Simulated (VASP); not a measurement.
A run of VASP 6.6.1 is set up as follows.

The input POSCAR:

```
MnPt3
1.0
    3.9857936456      0.0000000000      0.0000000000
    0.0000000000      3.9857936456      0.0000000000
    0.0000000000      0.0000000000      3.9857936456
Mn Pt
1 3
Direct
    0.0000000000      0.0000000000      0.0000000000
    0.0000000000      0.5000000000      0.5000000000
    0.5000000000      0.0000000000      0.5000000000
    0.5000000000      0.5000000000      0.0000000000
```

File INCAR.step1:

```
SYSTEM = MnPt3
PREC     = Accurate       ! precision mode
ENCUT    = 520            ! plane-wave cutoff, eV
ISMEAR   = 0              ! smearing method
SIGMA    = 0.1            ! smearing width, eV
LREAL    = .FALSE.        ! projectors in reciprocal space
LASPH    = .TRUE.         ! aspherical terms in the spheres
NELM     = 150            ! most SCF steps
ISPIN    = 2              ! spin polarisation
MAGMOM   = 4.46 0.21 0.21 0.21 ! initial moments
LMAXMIX  = 4              ! l up to which the mixer works
NBANDS   = 34             ! bands
GGA      = PE             ! functional
ALGO     = Normal         ! electronic algorithm
EDIFF    = 1E-4           ! SCF threshold, eV
LWAVE    = .TRUE.         ! write WAVECAR
LCHARG   = .FALSE.        ! write CHGCAR
```

File INCAR.step2:

```
SYSTEM = MnPt3
PREC     = Accurate       ! precision mode
ENCUT    = 520            ! plane-wave cutoff, eV
EDIFF    = 1E-7           ! SCF threshold, eV
ISMEAR   = 0              ! smearing method
SIGMA    = 0.1            ! smearing width, eV
LREAL    = .FALSE.        ! projectors in reciprocal space
LASPH    = .TRUE.         ! aspherical terms in the spheres
NELM     = 150            ! most SCF steps
ALGO     = Normal         ! electronic algorithm
ISIF     = 2              ! what is computed and relaxed
LWAVE    = .FALSE.        ! write WAVECAR
LCHARG   = .TRUE.         ! write CHGCAR
ISPIN    = 2              ! spin polarisation
MAGMOM   = 4.46 0.21 0.21 0.21 ! initial moments
LORBIT   = 11             ! projections on sites
LMAXMIX  = 4              ! l up to which the mixer works
METAGGA  = R2SCAN         ! meta-GGA
LMIXTAU  = .TRUE.       
LELF     = .TRUE.         ! ELF
LVHAR    = .TRUE.       
NBANDS   = 34             ! bands
ISTART   = 1
```

The input KPOINTS:

```
regular mesh
0
G
  12 12 12
  0 0 0
```

Potentials or basis: VASP PAW PBE potentials, release 64 (Mn_pv, Pt).

Run with:

```sh
$ cat potpaw_PBE.64/Mn_pv/POTCAR potpaw_PBE.64/Pt/POTCAR > POTCAR
$ cp INCAR.step1 INCAR
$ mpirun -np 1 vasp_std > vasp.out
$ cp INCAR.step2 INCAR
$ mpirun -np 1 vasp_std > vasp.out
```

(1) What does it give for the pressure?

(2) Predict the site moments.

(3) Predict the net moment.

Results:

(1) -11.0 GPa.

(2) Mn +4.12; Pt +0.16 μB.

(3) 4.68 μB per cell.

Caveat: the cell stands under tension; the PAW data sets were made with another functional, which shifts forces and pressure a little.

Run time: the r2SCAN single point behind this (4 atoms in its input) took 32 min on one MPI rank of virtual AMD Turin. The host was shared, so the time is rough.
